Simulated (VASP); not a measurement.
# MnSe (Fm-3m) in VASP: a series of runs

Aim: see how the results for MnSe move with the level of theory and the settings. Levels: RPBE, PBEsol, PBE. Tasks: single point, relaxation of cell and atoms.

Everything below comes from runs of VASP 6.6.1. Logs are shortened: lines on timing, memory, paths and dates and some standing lists are left out, and cuts for length are marked.

**1. Starting point**

The structure is cubic, space group Fm-3m (No. 225). Conventional cell: a = 5.469 Å, b = 5.469 Å, c = 5.469 Å, α = 90.00°, β = 90.00°, γ = 90.00°. Around Se (site symmetry m-3m) lie 6 Mn at 2.73 Å. Around Mn (site symmetry m-3m) lie 6 Se at 2.73 Å.

The cell is a database's computed one.

**2. Single point, RPBE, collinear spin, ferromagnetic start**

INCAR

```
SYSTEM = MnSe
PREC     = Accurate       ! precision mode
ENCUT    = 520            ! plane-wave cutoff, eV
EDIFF    = 1E-7           ! SCF threshold, eV
ISMEAR   = 0              ! smearing method
SIGMA    = 0.05           ! smearing width, eV
LREAL    = .FALSE.        ! projectors in reciprocal space
LASPH    = .TRUE.         ! aspherical terms in the spheres
NELM     = 120            ! most SCF steps
ALGO     = Normal         ! electronic algorithm
ISIF     = 2              ! what is computed and relaxed
LWAVE    = .FALSE.        ! write WAVECAR
LCHARG   = .FALSE.        ! write CHGCAR
ISPIN    = 2              ! spin polarisation
MAGMOM   = 0 4            ! initial moments
LORBIT   = 11             ! projections on sites
LMAXMIX  = 4              ! l up to which the mixer works
GGA      = RP             ! functional
NBANDS   = 20             ! bands
```

KPOINTS

```
Automatic mesh
0
G
  8 8 8
  0 0 0
```

POSCAR

```
MnSe
1.0
    0.0000000000      2.7342916492      2.7342916492
    2.7342916492      0.0000000000      2.7342916492
    2.7342916492      2.7342916492      0.0000000000
Se Mn
1 1
Cartesian
    2.7342916492      2.7342916492      2.7342916492
    0.0000000000      0.0000000000      0.0000000000
```

Potentials or basis: VASP PAW PBE potentials, release 54 (Se, Mn_pv).

On the command line:

```sh
cat potpaw_PBE.54/Se/POTCAR potpaw_PBE.54/Mn_pv/POTCAR > POTCAR
mpirun -np 1 vasp_std > vasp.out
```

OUTCAR:

```text
SYSTEM = MnSe
   PREC = Accurate
   ENCUT = 520
   EDIFF = 1E-7
   ISMEAR = 0
   LREAL = .FALSE.
   LASPH = .TRUE.
   NELM = 120
   ISIF = 2
   ISPIN = 2
   LORBIT = 11
   GGA = RP

 ion  position               nearest neighbor table
   1  0.500  0.500  0.500-   2 2.73   2 2.73   2 2.73   2 2.73   2 2.73   2 2.73
   2  0.000  0.000  0.000-   1 2.73   1 2.73   1 2.73   1 2.73   1 2.73   1 2.73

  LATTYP: Found a face centered cubic cell.
 ALAT       =     5.4685832984

  Lattice vectors:

 A1 = (   0.0000000000,   2.7342916492,   2.7342916492)
 A2 = (   2.7342916492,   0.0000000000,   2.7342916492)
 A3 = (   2.7342916492,   2.7342916492,   0.0000000000)

Analysis of symmetry for initial positions (statically):
=====================================================================
 Subroutine PRICEL returns:
 Original cell was already a primitive cell.

 Routine SETGRP: Setting up the symmetry group for a
 face centered cubic supercell.

 Subroutine GETGRP returns: Found 48 space group operations
 (whereof 48 operations were pure point group operations)
 out of a pool of 48 trial point group operations.

The static configuration has the point symmetry O_h .

Analysis of symmetry for dynamics (positions and initial velocities):
=====================================================================
 Subroutine PRICEL returns:
 Original cell was already a primitive cell.

 Routine SETGRP: Setting up the symmetry group for a
 face centered cubic supercell.

 Subroutine GETGRP returns: Found 48 space group operations
 (whereof 48 operations were pure point group operations)
 out of a pool of 48 trial point group operations.

The dynamic configuration has the point symmetry O_h .

Analysis of structural, dynamic, and magnetic symmetry:
=====================================================================
 Subroutine PRICEL returns:
 Original cell was already a primitive cell.

 Routine SETGRP: Setting up the symmetry group for a
 face centered cubic supercell.

 Subroutine GETGRP returns: Found 48 space group operations
 (whereof 48 operations were pure point group operations)
 out of a pool of 48 trial point group operations.

The overall configuration has the point symmetry O_h .

 Subroutine INISYM returns: Found 48 space group operations
 (whereof 48 operations are pure point group operations),
 and found     1 'primitive' translations

----------------------------------------------------------------------------------------

                                     Primitive cell

  volume of cell :      40.8850
[... 113 lines left out ...]
   LORBIT       =     11    0 simple, 1 ext, 2 COOP (PROOUT), +10 PAW based schemes
   GGA     = RP    functional components
   LHFCALC =     F    Hartree Fock is set to
   AEXX    =    0.0000 exact exchange contribution
   IVDW    =     0    specifies the selected vdW correction
   LEPSILON=     F    determine dielectric tensor
   LRPA    =     F    only Hartree local field effects (RPA)
 spin polarized calculation
 Gauss-broadening in eV      SIGMA  =   0.05
  energy-cutoff  :      520.00
  volume of cell :       40.89
 maximum number of plane-waves:      1124
 NGX is ok and might be reduce to    30
   NGX = 15   NGY = 15   NGZ = 15

 number of electron      19.0000010 magnetization       4.7469986

 Free energy of the ion-electron system (eV)
  ---------------------------------------------------
  ext. energy  EPLUGINS =         0.00000000
  ---------------------------------------------------
  free energy    TOTEN  =       -12.56453177 eV

  energy without entropy =      -12.56343499  energy(sigma->0) =      -12.56398338

 E-fermi :   5.7444     XC(G=0): -10.1593

 val. band max:        5.7157031184   @ k =   0.3750   0.0000   0.0000
 cond. band min:       5.7481340638   @ k =  -0.2500   0.2500   0.0000
 fundamental gap:      0.0324309453
 Fermi energy:         5.7444408529

 spin component 1

 k-point     1 :       0.0000    0.0000    0.0000
  band No.  band energies     occupation
      1     -45.3065      1.00000
      2     -45.3065      1.00000
      3     -45.3065      1.00000
      4      -8.7506      1.00000
      5       2.1441      1.00000
      6       2.1441      1.00000
[... 541 lines left out ...]
     19      19.7964      0.00000
     20      19.8242      0.00000

 [... further k-points ...]

 spin component 2

 k-point     1 :       0.0000    0.0000    0.0000
  band No.  band energies     occupation
      1     -40.7126      1.00000
      2     -40.7126      1.00000
      3     -40.7125      1.00000
      4      -8.5306      1.00000
      5       4.3549      1.00000
      6       4.3549      1.00000
[... 541 lines left out ...]
     19      20.3134      0.00000
     20      20.3296      0.00000

 [... further k-points ...]

------------------------ aborting loop because EDIFF is reached ----------------------------------------

  FORCE on cell =-STRESS in cart. coord.  units (eV):
  Direction    XX          YY          ZZ          XY          YZ          ZX
  --------------------------------------------------------------------------------------
  -------------------------------------------------------------------------------------
  Total        0.0922776      0.0922776      0.0922776     -0.0000000      0.0000000     -0.0000000
  in kB        3.6161153      3.6161153      3.6161153     -0.0000000      0.0000000     -0.0000000
  external PRESSURE =       3.6161153 kB  Pullay stress =       0.0000000 kB

 VOLUME and BASIS-vectors are now :
 -----------------------------------------------------------------------------
  energy-cutoff  :      520.00
  volume of cell :       40.89
      direct lattice vectors                 reciprocal lattice vectors
     0.000000000  2.734291649  2.734291649    -0.182862717  0.182862717  0.182862717
     2.734291649  0.000000000  2.734291649     0.182862717 -0.182862717  0.182862717
     2.734291649  2.734291649  0.000000000     0.182862717  0.182862717 -0.182862717

 POSITION                                       TOTAL-FORCE (eV/Angst)
 -----------------------------------------------------------------------------------
      2.73429      2.73429      2.73429         0.000000      0.000000      0.000000
      0.00000      0.00000      0.00000        -0.000000     -0.000000     -0.000000
 -----------------------------------------------------------------------------------
    total drift:                               -0.000000      0.000000      0.000000

  FREE ENERGIE OF THE ION-ELECTRON SYSTEM (eV)
  ---------------------------------------------------
  free  energy   TOTEN  =       -12.5645317651 eV

  energy  without entropy=      -12.5634349916  energy(sigma->0) =      -12.56398338

 total charge

# of ion       s       p       d       tot
------------------------------------------
    1        1.445   2.404   0.030   3.879
    2        0.212   6.148   4.918  11.279
--------------------------------------------------
tot          1.657   8.552   4.948  15.157

 magnetization (x)

# of ion       s       p       d       tot
------------------------------------------
    1        0.023   0.055   0.014   0.092
    2        0.055   0.042   4.201   4.298
--------------------------------------------------
tot          0.079   0.097   4.215   4.390
```

OSZICAR:

```text
N       E                     dE             d eps       ncg     rms          rms(c)
DAV:   1     0.151409806274E+03    0.15141E+03   -0.10095E+04  2336   0.950E+02
DAV:   2    -0.564217181907E+01   -0.15705E+03   -0.14833E+03  2432   0.275E+02
DAV:   3    -0.132960514148E+02   -0.76539E+01   -0.75727E+01  2672   0.656E+01
DAV:   4    -0.133811098904E+02   -0.85058E-01   -0.85023E-01  2608   0.704E+00
DAV:   5    -0.133822438040E+02   -0.11339E-02   -0.11339E-02  2596   0.835E-01    0.927E+00
DAV:   6    -0.125950006130E+02    0.78724E+00   -0.47838E+00  2572   0.251E+01    0.915E+00
DAV:   7    -0.125631448128E+02    0.31856E-01   -0.53524E-01  2520   0.912E+00    0.510E+00
DAV:   8    -0.125670182953E+02   -0.38735E-02   -0.30361E-02  2500   0.138E+00    0.261E+00
DAV:   9    -0.125639593350E+02    0.30590E-02   -0.14446E-02  2432   0.113E+00    0.213E-01
DAV:  10    -0.125643428679E+02   -0.38353E-03   -0.23207E-03  2452   0.356E-01    0.120E-01
DAV:  11    -0.125644618079E+02   -0.11894E-03   -0.29201E-04  2496   0.126E-01    0.734E-02
DAV:  12    -0.125645177320E+02   -0.55924E-04   -0.59453E-05  2508   0.717E-02    0.417E-02
DAV:  13    -0.125645252942E+02   -0.75621E-05   -0.61023E-06  2544   0.189E-02    0.240E-02
DAV:  14    -0.125645307692E+02   -0.54750E-05   -0.88901E-06  2444   0.218E-02    0.749E-03
DAV:  15    -0.125645316834E+02   -0.91416E-06   -0.52574E-07  2600   0.576E-03    0.160E-03
DAV:  16    -0.125645317651E+02   -0.81744E-07   -0.39976E-08  1764   0.155E-03
   1 F= -.12564532E+02 E0= -.12563983E+02  d E =-.109677E-02  mag=     4.7471
```

Wall time 26 s (1 thread of Intel Xeon 6975P-C (Granite Rapids), shared host); peak memory 0.2 GiB.

What came out:

```
Free energy                                           : -12.5645 eV
Pressure                                              : 0.4 GPa
Band gap on the k mesh                                : none (metal or under the smearing width)
Net moment                                            : 4.75 μB per cell
Site moments                                          : Se +0.09; Mn +4.30 μB
Valence electrons inside the program's atomic spheres : Se 3.88; Mn 11.28
```

Levels at points of the mesh, in eV from the Fermi level:
Spin up:
```
           k point  band 10  band 11  band 12  band 13  band 14  band 15
(0.00, 0.00, 0.00)    -1.55    -1.55    -1.55     0.93     8.13     8.13
(0.50, 0.00, 0.00)    -2.89     0.21     0.21     2.45     4.86     4.86
(0.50, 0.50, 0.00)    -3.11    -3.11    -2.73     0.16     4.91    10.20
```
Spin down:
```tsv
k point	band 3	band 4	band 5	band 6	band 7	band 8	band 9	band 10	band 11	band 12
(0.00, 0.00, 0.00)	-46.46	-14.28	-1.39	-1.39	-1.39	0.29	0.29	0.29	0.29	0.29
(0.50, 0.00, 0.00)	-46.46	-13.22	-6.10	-3.05	-3.05	1.05	1.05	1.21	2.87	2.87
(0.50, 0.50, 0.00)	-46.46	-13.05	-5.33	-2.99	-2.99	-0.65	0.64	1.27	1.27	1.27
```

Caveat: the PAW data sets were made with another functional, which shifts forces and pressure a little; a cell with one magnetic atom can't hold antiferromagnetic order, which such compounds often take; semilocal functionals often make such compounds metallic where correlation or magnetic order opens a gap, which also shifts bond lengths.

**3. Single point, RPBE, collinear spin, ferromagnetic start**

run.py

```python
from ase.calculators.vasp import Vasp
from ase.dft.bandgap import bandgap
from ase.io import read

atoms = read('MnSe.xyz')
atoms.set_initial_magnetic_moments([0.0, 4.0])
calc = Vasp(
    directory='calc',
    xc='rpbe',
    pp='PBE',
    setups='recommended',
    pp_version='54',
    prec='Accurate',
    encut=520,
    ediff=1e-06,
    ismear=0,
    sigma=0.05,
    lreal=False,
    lasph=True,
    nelm=120,
    algo='Normal',
    isif=2,
    lwave=False,
    lcharg=False,
    ispin=2,
    lorbit=11,
    lmaxmix=4,
    kpts=[8, 8, 8],
    gamma=True,
)
atoms.calc = calc

print('energy (eV):', atoms.get_potential_energy())
print('free energy (eV):', atoms.get_potential_energy(force_consistent=True))
print('forces (eV/A):')
print(atoms.get_forces())
print('stress (eV/A^3, Voigt):', atoms.get_stress())
print('Fermi level (eV):', calc.get_fermi_level())
print('moment (muB):', atoms.get_magnetic_moment())
print('site moments (muB):', atoms.get_magnetic_moments())
gap, top, bottom = bandgap(calc)
print('band gap (eV):', gap, 'from (spin, k, band)', top, 'to', bottom)
```

MnSe.xyz

```xyz
2
Lattice="0.0000000000 2.7342916492 2.7342916492 2.7342916492 0.0000000000 2.7342916492 2.7342916492 2.7342916492 0.0000000000" Properties=species:S:1:pos:R:3 pbc="T T T"
Se     2.7342916492      2.7342916492      2.7342916492
Mn     0.0000000000      0.0000000000      0.0000000000
```

Potentials or basis: VASP PAW PBE potentials, release 54 (Se, Mn_pv).

On the command line:

```sh
python run.py
```

It took 22 s on 1 thread of Intel Xeon 6975P-C (Granite Rapids), shared host; peak memory 0.2 GiB.

Results (log left out):

| Item | Value |
| --- | --- |
| Free energy | -12.5645 eV |
| Pressure | 0.4 GPa |
| Band gap on the k mesh | none (metal or under the smearing width) |
| Net moment | 4.75 μB per cell |
| Site moments | Se +0.09; Mn +4.30 μB |
| Valence electrons inside the program's atomic spheres | Se 3.88; Mn 11.28 |

Levels at points of the mesh, in eV from the Fermi level:
Spin up:
| k point | band 8 | band 9 | band 10 | band 11 | band 12 | band 13 | band 14 | band 15 |
| --- | --- | --- | --- | --- | --- | --- | --- | --- |
| (0.00, 0.00, 0.00) | -3.51 | -3.51 | -1.55 | -1.55 | -1.55 | 0.93 | 8.13 | 8.13 |
| (0.50, 0.00, 0.00) | -3.22 | -3.22 | -2.89 | 0.21 | 0.21 | 2.45 | 4.86 | 4.86 |
| (0.50, 0.50, 0.00) | -3.26 | -3.26 | -3.11 | -3.11 | -2.73 | 0.16 | 4.91 | 10.20 |
Spin down:
```tsv
k point	band 5	band 6	band 7	band 8	band 9	band 10
(0.00, 0.00, 0.00)	-1.39	-1.39	-1.39	0.29	0.29	0.29
(0.50, 0.00, 0.00)	-6.10	-3.05	-3.05	1.05	1.05	1.21
(0.50, 0.50, 0.00)	-5.33	-2.99	-2.99	-0.65	0.64	1.27
```

Caveat: the PAW data sets were made with another functional, which shifts forces and pressure a little; a cell with one magnetic atom can't hold antiferromagnetic order, which such compounds often take; semilocal functionals often make such compounds metallic where correlation or magnetic order opens a gap, which also shifts bond lengths. With open d or f shells a metallic result of RPBE can be an artefact of self-interaction; +U or a hybrid may open a gap.

**4. Relaxation of cell and atoms, PBEsol, collinear spin, ferromagnetic start**

INCAR

```
SYSTEM = MnSe
PREC = Accurate
ENCUT = 600
EDIFF = 1E-7
ISMEAR = -1
SIGMA = 0.05
LREAL = .FALSE.
LASPH = .TRUE.
NELM = 150
ALGO = Normal
ISIF = 3
LWAVE = .FALSE.
LCHARG = .FALSE.
ISPIN = 2
MAGMOM = 0 4
LORBIT = 11
LMAXMIX = 4
GGA = PS
IBRION = 2
NSW = 60
EDIFFG = -0.005
```

KPOINTS

```
regular mesh
0
G
  8 8 8
  0 0 0
```

Changes to POSCAR since step 2:

```diff
@@ -7,4 +7,4 @@
 1 1
-Cartesian
-    2.7342916492      2.7342916492      2.7342916492
+Direct
+    0.5000000000      0.5000000000      0.5000000000
     0.0000000000      0.0000000000      0.0000000000
```

Potentials or basis: VASP PAW PBE potentials, release 64 (Se, Mn_pv).

On the command line:

```sh
cat potpaw_PBE.64/Se/POTCAR potpaw_PBE.64/Mn_pv/POTCAR > POTCAR
mpirun -np 1 vasp_std > vasp.out
```

It took 2.2 min on 1 thread of Intel Xeon Platinum 8488C (Sapphire Rapids), shared host; peak memory 0.23 GiB.

It converged, with:

| Item | Value |
| --- | --- |
| Free energy | -14.0500 eV |
| Relaxed volume | 18.39 Å³/atom |
| Relaxed cell | a = 3.733 Å, b = 3.733 Å, c = 3.733 Å, α = 60.00°, β = 60.00°, γ = 60.00° |
| Space group after relaxing (to 0.05 Å) | Fm-3m (No. 225) |
| Energy gained by relaxing | 41.4 meV/atom |
| Ionic steps | 17 |
| Pressure after relaxing | 0.0 GPa |
| Band gap on the k mesh | none (metal or under the smearing width) |
| Net moment | 4.53 μB per cell |
| Site moments | Se +0.09; Mn +4.11 μB |
| Valence electrons inside the program's atomic spheres | Se 3.90; Mn 11.40 |

Step by step:
| step | energy change (eV) | largest force (eV/Å) | pressure (GPa) | volume (Å³) |
| --- | --- | --- | --- | --- |
| 1 | 0.0000 | 0.0000 | -6.13 | 40.89 |
| 2 | -0.0822 | 0.0000 | 0.50 | 36.43 |
| 3 | -0.0827 | 0.0000 | 0.06 | 36.72 |
| 4 | -0.0827 | 0.0000 | -0.06 | 36.80 |
| 5 | -0.0827 | 0.0000 | -0.06 | 36.80 |
| 6 | -0.0827 | 0.0000 | -0.07 | 36.80 |
| 7 | -0.0827 | 0.0000 | -0.07 | 36.80 |
| 8 | -0.0827 | 0.0000 | -0.07 | 36.80 |
| 9 | -0.0827 | 0.0000 | -0.07 | 36.80 |
| 10 | -0.0827 | 0.0000 | -0.07 | 36.80 |
| 11 | -0.0827 | 0.0000 | -0.07 | 36.80 |
| 12 | -0.0827 | 0.0000 | -0.06 | 36.80 |
| 13 | -0.0827 | 0.0000 | -0.06 | 36.80 |
| 14 | -0.0827 | 0.0000 | -0.07 | 36.80 |
| 15 | -0.0827 | 0.0000 | -0.07 | 36.80 |
| 16 | -0.0827 | 0.0000 | -0.07 | 36.79 |
| 17 | -0.0827 | 0.0000 | -0.04 | 36.79 |

Final structure:
```
CELL_PARAMETERS angstrom
0.00000 2.63969 2.63969
2.63969 0.00000 2.63969
2.63969 2.63969 0.00000
ATOMIC_POSITIONS crystal
Se 0.50000 0.50000 0.50000
Mn 0.00000 0.00000 0.00000
```

Levels at points of the mesh, in eV from the Fermi level:
Spin up:
| k point | band 8 | band 9 | band 10 | band 11 | band 12 | band 13 | band 14 | band 15 |
| --- | --- | --- | --- | --- | --- | --- | --- | --- |
| (0.00, 0.00, 0.00) | -3.29 | -3.29 | -1.46 | -1.46 | -1.46 | 1.69 | 8.55 | 8.55 |
| (0.50, 0.00, 0.00) | -2.87 | -2.87 | -2.51 | 0.81 | 0.81 | 2.55 | 5.10 | 5.10 |
| (0.50, 0.50, 0.00) | -3.43 | -3.04 | -2.73 | -2.73 | -2.25 | 0.48 | 5.14 | 11.19 |
Spin down:
```tsv
k point	band 3	band 4	band 5	band 6	band 7	band 8	band 9	band 10	band 11	band 12
(0.00, 0.00, 0.00)	-46.17	-14.81	-1.24	-1.24	-1.24	0.08	0.08	0.08	0.19	0.19
(0.50, 0.00, 0.00)	-46.17	-13.47	-6.66	-3.28	-3.28	1.02	1.02	1.22	3.07	3.33
(0.50, 0.50, 0.00)	-46.17	-13.28	-5.79	-3.10	-3.10	-1.06	0.61	1.28	1.28	1.35
```

Caveat: the PAW data sets were made with another functional, which shifts forces and pressure a little; a cell with one magnetic atom can't hold antiferromagnetic order, which such compounds often take; semilocal functionals often make such compounds metallic where correlation or magnetic order opens a gap, which also shifts bond lengths.

**5. Single point, PBE, collinear spin, ferromagnetic start**

INCAR

```
SYSTEM = MnSe
ALGO = Normal
EDIFF = 1E-6
ENCUT = 520
GGA = PE
ISIF = 2
ISMEAR = 0
ISPIN = 2
LASPH = .True.
LCHARG = .True.
LELF = .True.
LMAXMIX = 4
LORBIT = 11
LREAL = .False.
LVHAR = .True.
LWAVE = .False.
MAGMOM = 0 4
NBANDS = 20
NELM = 120
PREC = Accurate
SIGMA = 0.05
```

KPOINTS

```
k-points
0
Gamma
  8 8 8
  0 0 0
```

Changes to POSCAR since step 4:

```diff
@@ -7,4 +7,4 @@
 1 1
-Direct
-    0.5000000000      0.5000000000      0.5000000000
+Cartesian
+    2.7342916492      2.7342916492      2.7342916492
     0.0000000000      0.0000000000      0.0000000000
```

On the command line:

```sh
cat potpaw_PBE.64/Se/POTCAR potpaw_PBE.64/Mn_pv/POTCAR > POTCAR
mpirun -np 1 vasp_std > vasp.out
```

Run time: 32 s. Hardware: 1 thread of Intel Xeon 6975P-C (Granite Rapids), shared host; peak memory 0.2 GiB.

Results (log left out):

```yaml
Free_energy: -13.1666 eV
Pressure: -2.6 GPa
Band_gap_on_the_k_mesh: none (metal or under the smearing width)
Net_moment: 4.70 μB per cell
Site_moments: Se +0.09; Mn +4.25 μB
Valence_electrons_inside_the_program's_atomic_spheres: Se 3.86; Mn 11.29
```

Levels at points of the mesh, in eV from the Fermi level:
Spin up:
```
           k point  band 8  band 9  band 10  band 11  band 12  band 13  band 14  band 15  band 16  band 17
(0.00, 0.00, 0.00)   -3.43   -3.43    -1.54    -1.54    -1.54     0.87     8.17     8.17     8.17     9.45
(0.50, 0.00, 0.00)   -3.13   -3.13    -2.81     0.26     0.26     2.42     4.87     4.87     7.59    11.13
(0.50, 0.50, 0.00)   -3.24   -3.24    -3.02    -3.02    -2.65     0.15     4.93    10.15    10.96    10.96
```
Spin down:
| k point | band 3 | band 4 | band 5 | band 6 | band 7 | band 8 | band 9 | band 10 | band 11 | band 12 |
| --- | --- | --- | --- | --- | --- | --- | --- | --- | --- | --- |
| (0.00, 0.00, 0.00) | -46.40 | -14.30 | -1.38 | -1.38 | -1.38 | 0.20 | 0.20 | 0.20 | 0.23 | 0.23 |
| (0.50, 0.00, 0.00) | -46.40 | -13.24 | -6.12 | -3.06 | -3.06 | 0.96 | 0.96 | 1.12 | 2.83 | 2.83 |
| (0.50, 0.50, 0.00) | -46.40 | -13.07 | -5.33 | -2.98 | -2.98 | -0.73 | 0.57 | 1.17 | 1.17 | 1.19 |

Caveat: a cell with one magnetic atom can't hold antiferromagnetic order, which such compounds often take; semilocal functionals often make such compounds metallic where correlation or magnetic order opens a gap, which also shifts bond lengths.

[end of part 1 of 2]
